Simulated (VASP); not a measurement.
# Ca3Mn2O7 (I4/mmm) in VASP: single point with PBEsol+D3(BJ)

Aim: the single point of Ca3Mn2O7 with PBEsol+D3(BJ).

Everything below comes from runs of VASP 6.6.1. Logs are shortened: lines on timing, memory, paths and dates and some standing lists are left out, and cuts for length are marked.

**1. The cell of the first run**

Symmetry: I4/mmm, No. 139, tetragonal system. Conventional cell: a = 3.685 Å, b = 3.685 Å, c = 18.929 Å, α = 90.00°, β = 90.00°, γ = 90.00°. Within 3.5 Å of Ca (site symmetry 4/mmm) lie 12 O at 2.61 Å and 8 Mn at 3.22 Å and 2 Ca at 3.48 Å. Within 3.1 Å of Ca (site symmetry 4mm) lie 9 O at 2.24 to 2.62 Å and 4 Mn at 3.05 Å. Within 2.4 Å of Mn (site symmetry 4mm) lie 6 O at 1.84 to 1.90 Å. Within 2.5 Å of O (site symmetry 4/mmm) lie 2 Mn at 1.90 Å. O (site symmetry 4mm) has 1 Mn at 1.85 Å and 1 Ca at 2.24 Å within 2.5 Å. O (site symmetry 2mm) has 2 Mn at 1.84 Å and 2 Ca at 2.46 Å within 2.5 Å.

**2. Single point, PBEsol+D3(BJ), collinear spin, ferromagnetic start**

INCAR

```
SYSTEM = Ca3Mn2O7
PREC     = Accurate       ! precision mode
ENCUT    = 520            ! plane-wave cutoff, eV
EDIFF    = 1E-6           ! SCF threshold, eV
ISMEAR   = 0              ! smearing method
SIGMA    = 0.1            ! smearing width, eV
LREAL    = .FALSE.        ! projectors in reciprocal space
LASPH    = .TRUE.         ! aspherical terms in the spheres
NELM     = 150            ! most SCF steps
ALGO     = Normal         ! electronic algorithm
ISIF     = 2              ! what is computed and relaxed
LWAVE    = .FALSE.        ! write WAVECAR
LCHARG   = .FALSE.        ! write CHGCAR
ISPIN    = 2              ! spin polarisation
MAGMOM   = 0 0 0 4 4 0 0 0 0 0 0 0 ! initial moments
LORBIT   = 11             ! projections on sites
LMAXMIX  = 4              ! l up to which the mixer works
GGA      = PS             ! functional
IVDW     = 12             ! dispersion correction
NBANDS   = 65             ! bands
KPAR     = 4
```

KPOINTS

```
regular mesh
0
G
  10 10 10
  0 0 0
```

POSCAR

```
Ca3Mn2O7
1.0
   -1.8423335044      1.8423335044      9.4646756141
    1.8423335044     -1.8423335044      9.4646756141
    1.8423335044      1.8423335044     -9.4646756141
Ca Mn O
3 2 7
Direct
    0.5000000000      0.5000000000      0.0000000000
    0.6837655251      0.6837655251      0.0000000000
    0.3162344749      0.3162344749      0.0000000000
    0.8998520453      0.8998520453      0.0000000000
    0.1001479547      0.1001479547      0.0000000000
    0.0000000000      0.0000000000      0.0000000000
    0.8019514286      0.8019514286      0.0000000000
    0.1980485714      0.1980485714      0.0000000000
    0.9024786168      0.4024786168      0.5000000000
    0.4024786168      0.9024786168      0.5000000000
    0.0975213832      0.5975213832      0.5000000000
    0.5975213832      0.0975213832      0.5000000000
```

Potentials or basis: VASP PAW PBE potentials, release 64 (Ca_sv, Mn_pv, O).

On the command line:

```
$ cat potpaw_PBE.64/Ca_sv/POTCAR potpaw_PBE.64/Mn_pv/POTCAR potpaw_PBE.64/O/POTCAR > POTCAR
$ mpirun -np 4 vasp_std > vasp.out
```

OUTCAR:

```text
SYSTEM = Ca3Mn2O7
   PREC = Accurate
   ENCUT = 520
   EDIFF = 1E-6
   ISMEAR = 0
   LREAL = .FALSE.
   LASPH = .TRUE.
   NELM = 150
   ISIF = 2
   ISPIN = 2
   LORBIT = 11
   GGA = PS
   IVDW = 12
 IVDW          = 12

 ion  position               nearest neighbor table
   1  0.500  0.500  0.000-
   2  0.684  0.684  0.000-   7 2.24  11 2.46  12 2.46  12 2.46  11 2.46   5 3.05   5 3.05   5 3.05
                             5 3.05
   3  0.316  0.316  0.000-   8 2.24   9 2.46  10 2.46  10 2.46   9 2.46   4 3.05   4 3.05   4 3.05
                             4 3.05
   4  0.900  0.900  0.000-  10 1.84   9 1.84   9 1.84  10 1.84   7 1.85   6 1.90   3 3.05   3 3.05
                             3 3.05   3 3.05
   5  0.100  0.100  0.000-  11 1.84  12 1.84  11 1.84  12 1.84   8 1.85   6 1.90   2 3.05   2 3.05
                             2 3.05   2 3.05
   6  0.000  0.000  0.000-   4 1.90   5 1.90
   7  0.802  0.802  0.000-   4 1.85   2 2.24
   8  0.198  0.198  0.000-   5 1.85   3 2.24
   9  0.902  0.402  0.500-   4 1.84   4 1.84   3 2.46   3 2.46
  10  0.402  0.902  0.500-   4 1.84   4 1.84   3 2.46   3 2.46
  11  0.098  0.598  0.500-   5 1.84   5 1.84   2 2.46   2 2.46
  12  0.598  0.098  0.500-   5 1.84   5 1.84   2 2.46   2 2.46

  LATTYP: Found a body centered tetragonal cell.
 ALAT       =     3.6846670088
 C/A-ratio  =     5.1373302345

  Lattice vectors:

 A1 = (  -1.8423335044,   1.8423335044,   9.4646756141)
 A2 = (   1.8423335044,  -1.8423335044,   9.4646756141)
 A3 = (   1.8423335044,   1.8423335044,  -9.4646756141)

Analysis of symmetry for initial positions (statically):
=====================================================================
 Subroutine PRICEL returns:
 Original cell was already a primitive cell.

 Routine SETGRP: Setting up the symmetry group for a
 body centered tetragonal supercell.

 Subroutine GETGRP returns: Found 16 space group operations
 (whereof 16 operations were pure point group operations)
 out of a pool of 16 trial point group operations.

The static configuration has the point symmetry D_4h.

Analysis of symmetry for dynamics (positions and initial velocities):
=====================================================================
 Subroutine PRICEL returns:
 Original cell was already a primitive cell.

 Routine SETGRP: Setting up the symmetry group for a
 body centered tetragonal supercell.

 Subroutine GETGRP returns: Found 16 space group operations
 (whereof 16 operations were pure point group operations)
 out of a pool of 16 trial point group operations.
[... 194 lines left out ...]
  band No.  band energies     occupation
      1     -45.3309      1.00000
      2     -45.3308      1.00000
      3     -45.3307      1.00000
      4     -45.3306      1.00000
      5     -45.2047      1.00000
      6     -45.2015      1.00000
[... 1525 lines left out ...]
     60      11.3992      0.00000
     61      11.4729      0.00000

 [... further k-points ...]

 spin component 2

 k-point     1 :       0.0000    0.0000    0.0000
  band No.  band energies     occupation
      1     -42.5141      1.00000
      2     -42.5141      1.00000
      3     -42.5139      1.00000
      4     -42.5139      1.00000
      5     -42.4020      1.00000
      6     -42.3976      1.00000
[... 1525 lines left out ...]
     60      11.4494      0.00000
     61      11.5306      0.00000

 [... further k-points ...]

 [bands above 61 left out]

------------------------ aborting loop because EDIFF is reached ----------------------------------------

 Edisp (eV)   -2.48716

 E8    (eV) :    -1.6075

  FORCE on cell =-STRESS in cart. coord.  units (eV):
  Direction    XX          YY          ZZ          XY          YZ          ZX
  --------------------------------------------------------------------------------------
  -------------------------------------------------------------------------------------
  Total       0.62433     0.62433     0.79281     0.00000     0.00000     0.00000
  in kB       7.78433     7.78433     9.88498     0.00000     0.00000     0.00000
  external pressure =        8.48 kB  Pullay stress =        0.00 kB

 VOLUME and BASIS-vectors are now :
 -----------------------------------------------------------------------------
  energy-cutoff  :      520.00
  volume of cell :      128.50
      direct lattice vectors                 reciprocal lattice vectors
    -1.842333504  1.842333504  9.464675614     0.000000000  0.271394945  0.052828012
     1.842333504 -1.842333504  9.464675614     0.271394945  0.000000000  0.052828012
     1.842333504  1.842333504 -9.464675614     0.271394945  0.271394945  0.000000000

 POSITION                                       TOTAL-FORCE (eV/Angst)
 -----------------------------------------------------------------------------------
      0.00000      0.00000      9.46468         0.000000      0.000000      0.000000
      0.00000      0.00000     12.94324         0.000000      0.000000     -0.001518
      0.00000      0.00000      5.98611         0.000000      0.000000      0.001518
      0.00000      0.00000     17.03362         0.000000      0.000000      0.026145
      0.00000      0.00000      1.89574         0.000000      0.000000     -0.026145
      0.00000      0.00000      0.00000         0.000000      0.000000      0.000000
      0.00000      0.00000     15.18042        -0.000000     -0.000000     -0.040476
      0.00000      0.00000      3.74893        -0.000000     -0.000000      0.040476
      0.00000      1.84233      7.61866         0.000000      0.000000      0.010248
      1.84233      0.00000      7.61866        -0.000000     -0.000000      0.010248
      1.84233     -0.00000      1.84602         0.000000      0.000000     -0.010248
     -0.00000      1.84233      1.84602         0.000000      0.000000     -0.010248
 -----------------------------------------------------------------------------------
    total drift:                               -0.000000      0.000000      0.000000

  FREE ENERGIE OF THE ION-ELECTRON SYSTEM (eV)
  ---------------------------------------------------
  free  energy   TOTEN  =       -94.1431840943 eV

  energy  without entropy=      -94.1398226641  energy(sigma->0) =      -94.14150338

 total charge

# of ion       s       p       d       tot
------------------------------------------
    1        2.019   5.854   0.239   8.113
    2        2.029   5.868   0.291   8.187
    3        2.029   5.868   0.291   8.187
    4        0.381   6.532   5.019  11.931
    5        0.381   6.532   5.019  11.931
    6        1.558   3.464   0.000   5.022
    7        1.556   3.428   0.000   4.985
    8        1.556   3.428   0.000   4.985
    9        1.557   3.501   0.000   5.058
   10        1.557   3.501   0.000   5.058
   11        1.557   3.501   0.000   5.058
   12        1.557   3.501   0.000   5.058
--------------------------------------------------
tot         17.738  54.978  10.858  83.574

 magnetization (x)

# of ion       s       p       d       tot
------------------------------------------
    1        0.002   0.002   0.012   0.017
    2        0.001   0.001   0.006   0.008
    3        0.001   0.001   0.006   0.008
    4        0.005   0.012   2.525   2.542
    5        0.005   0.012   2.525   2.542
    6        0.002   0.092   0.000   0.094
    7        0.001   0.047   0.000   0.048
    8        0.001   0.047   0.000   0.048
    9        0.000   0.085   0.000   0.085
   10        0.000   0.085   0.000   0.085
   11        0.000   0.085   0.000   0.085
   12        0.000   0.085   0.000   0.085
--------------------------------------------------
tot          0.020   0.555   5.074   5.648
```

OSZICAR:

```text
N       E                     dE             d eps       ncg     rms          rms(c)
DAV:   1     0.126833141310E+04    0.12683E+04   -0.51140E+04 26592   0.169E+03
DAV:   2     0.546837654659E+02   -0.12136E+04   -0.11384E+04 27303   0.514E+02
DAV:   3    -0.104387395194E+03   -0.15907E+03   -0.15595E+03 32887   0.179E+02
DAV:   4    -0.112372119390E+03   -0.79847E+01   -0.79288E+01 42859   0.346E+01
DAV:   5    -0.112654096416E+03   -0.28198E+00   -0.28149E+00 40414   0.552E+00    0.533E+01
DAV:   6    -0.100948174035E+03    0.11706E+02   -0.17171E+02 35763   0.811E+01    0.562E+01
DAV:   7    -0.947188876586E+02    0.62293E+01   -0.77671E+01 30038   0.915E+01    0.242E+01
DAV:   8    -0.924023702756E+02    0.23165E+01   -0.11737E+01 32653   0.194E+01    0.995E+00
DAV:   9    -0.916260352193E+02    0.77634E+00   -0.24432E+00 36921   0.121E+01    0.388E+00
DAV:  10    -0.916637241261E+02   -0.37689E-01   -0.48546E-01 31444   0.314E+00    0.270E+00
DAV:  11    -0.916684189037E+02   -0.46948E-02   -0.87373E-02 36421   0.180E+00    0.153E+00
DAV:  12    -0.916587464819E+02    0.96724E-02   -0.21640E-02 33396   0.144E+00    0.545E-01
DAV:  13    -0.916562545437E+02    0.24919E-02   -0.50796E-03 36694   0.592E-01    0.214E-01
DAV:  14    -0.916559714757E+02    0.28307E-03   -0.20506E-03 34869   0.279E-01    0.738E-02
DAV:  15    -0.916560185972E+02   -0.47122E-04   -0.31758E-04 37952   0.960E-02    0.408E-02
DAV:  16    -0.916560247166E+02   -0.61194E-05   -0.78507E-05 33672   0.665E-02    0.128E-02
DAV:  17    -0.916560254458E+02   -0.72915E-06   -0.53312E-06 29232   0.129E-02
   1 F= -.94143184E+02 E0= -.94141503E+02  d E =-.336143E-02  mag=     5.9987
```

Run time: 32 min. Hardware: 4 MPI ranks of AMD EPYC 9R45 (Zen 5), shared host; peak memory 2.2 GiB.

What came out:

```
Free energy                                           : -94.1432 eV
Pressure                                              : 0.8 GPa
Largest force                                         : 0.040 eV/Å
Band gap on the k mesh                                : zero (filled and empty bands overlap)
Net moment                                            : 6.00 μB per cell
Site moments                                          : Ca +0.02, +0.01 (each value once); Mn +2.54; O +0.09, +0.05 (each value once) μB
Valence electrons inside the program's atomic spheres : Ca 8.11, 8.19 (each value once); Mn 11.93; O 5.02, 4.99, 5.06 (each value once)
Dispersion energy per atom                            : -0.207 eV
```

Forces on the atoms (eV/Å):
```
Ca   0.000  0.000  0.000
Ca   0.000  0.000 -0.002
Ca   0.000  0.000  0.002
Mn   0.000  0.000  0.026
Mn   0.000  0.000 -0.026
O    0.000  0.000  0.000
O    0.000  0.000 -0.040
O    0.000  0.000  0.040
O    0.000  0.000  0.010
O    0.000  0.000  0.010
O    0.000  0.000 -0.010
O    0.000  0.000 -0.010
```

Levels at points of the mesh, in eV from the Fermi level:
Spin up:
```csv
k point,band 49,band 50,band 51,band 52,band 53,band 54,band 55,band 56
"(0.00, 0.00, 0.00)",-1.07,-1.07,-0.24,-0.24,-0.14,-0.14,0.79,2.21
"(0.50, 0.00, 0.00)",-0.30,-0.24,-0.16,-0.13,0.59,0.96,3.06,4.20
"(0.50, 0.50, 0.00)",-0.11,-0.10,-0.09,-0.05,2.24,4.00,4.84,4.85
"(0.50, 0.50, 0.50)",-0.65,-0.65,-0.32,-0.32,-0.24,-0.24,1.17,2.04
```
Spin down:
| k point | band 44 | band 45 | band 46 | band 47 | band 48 | band 49 |
| --- | --- | --- | --- | --- | --- | --- |
| (0.00, 0.00, 0.00) | -1.12 | -1.03 | -1.03 | 0.11 | 0.15 | 0.80 |
| (0.50, 0.00, 0.00) | -1.53 | -1.47 | -0.61 | 1.03 | 1.75 | 2.11 |
| (0.50, 0.50, 0.00) | -0.66 | -0.61 | -0.41 | 2.26 | 2.32 | 2.38 |
| (0.50, 0.50, 0.50) | -1.59 | -1.15 | -1.15 | 0.11 | 0.15 | 1.10 |

Caveat: the PAW data sets were made with another functional, which shifts forces and pressure a little; semilocal functionals often make such compounds metallic where correlation or magnetic order opens a gap, which also shifts bond lengths; the run started ferromagnetic, and an antiferromagnetic order may lie lower in energy.
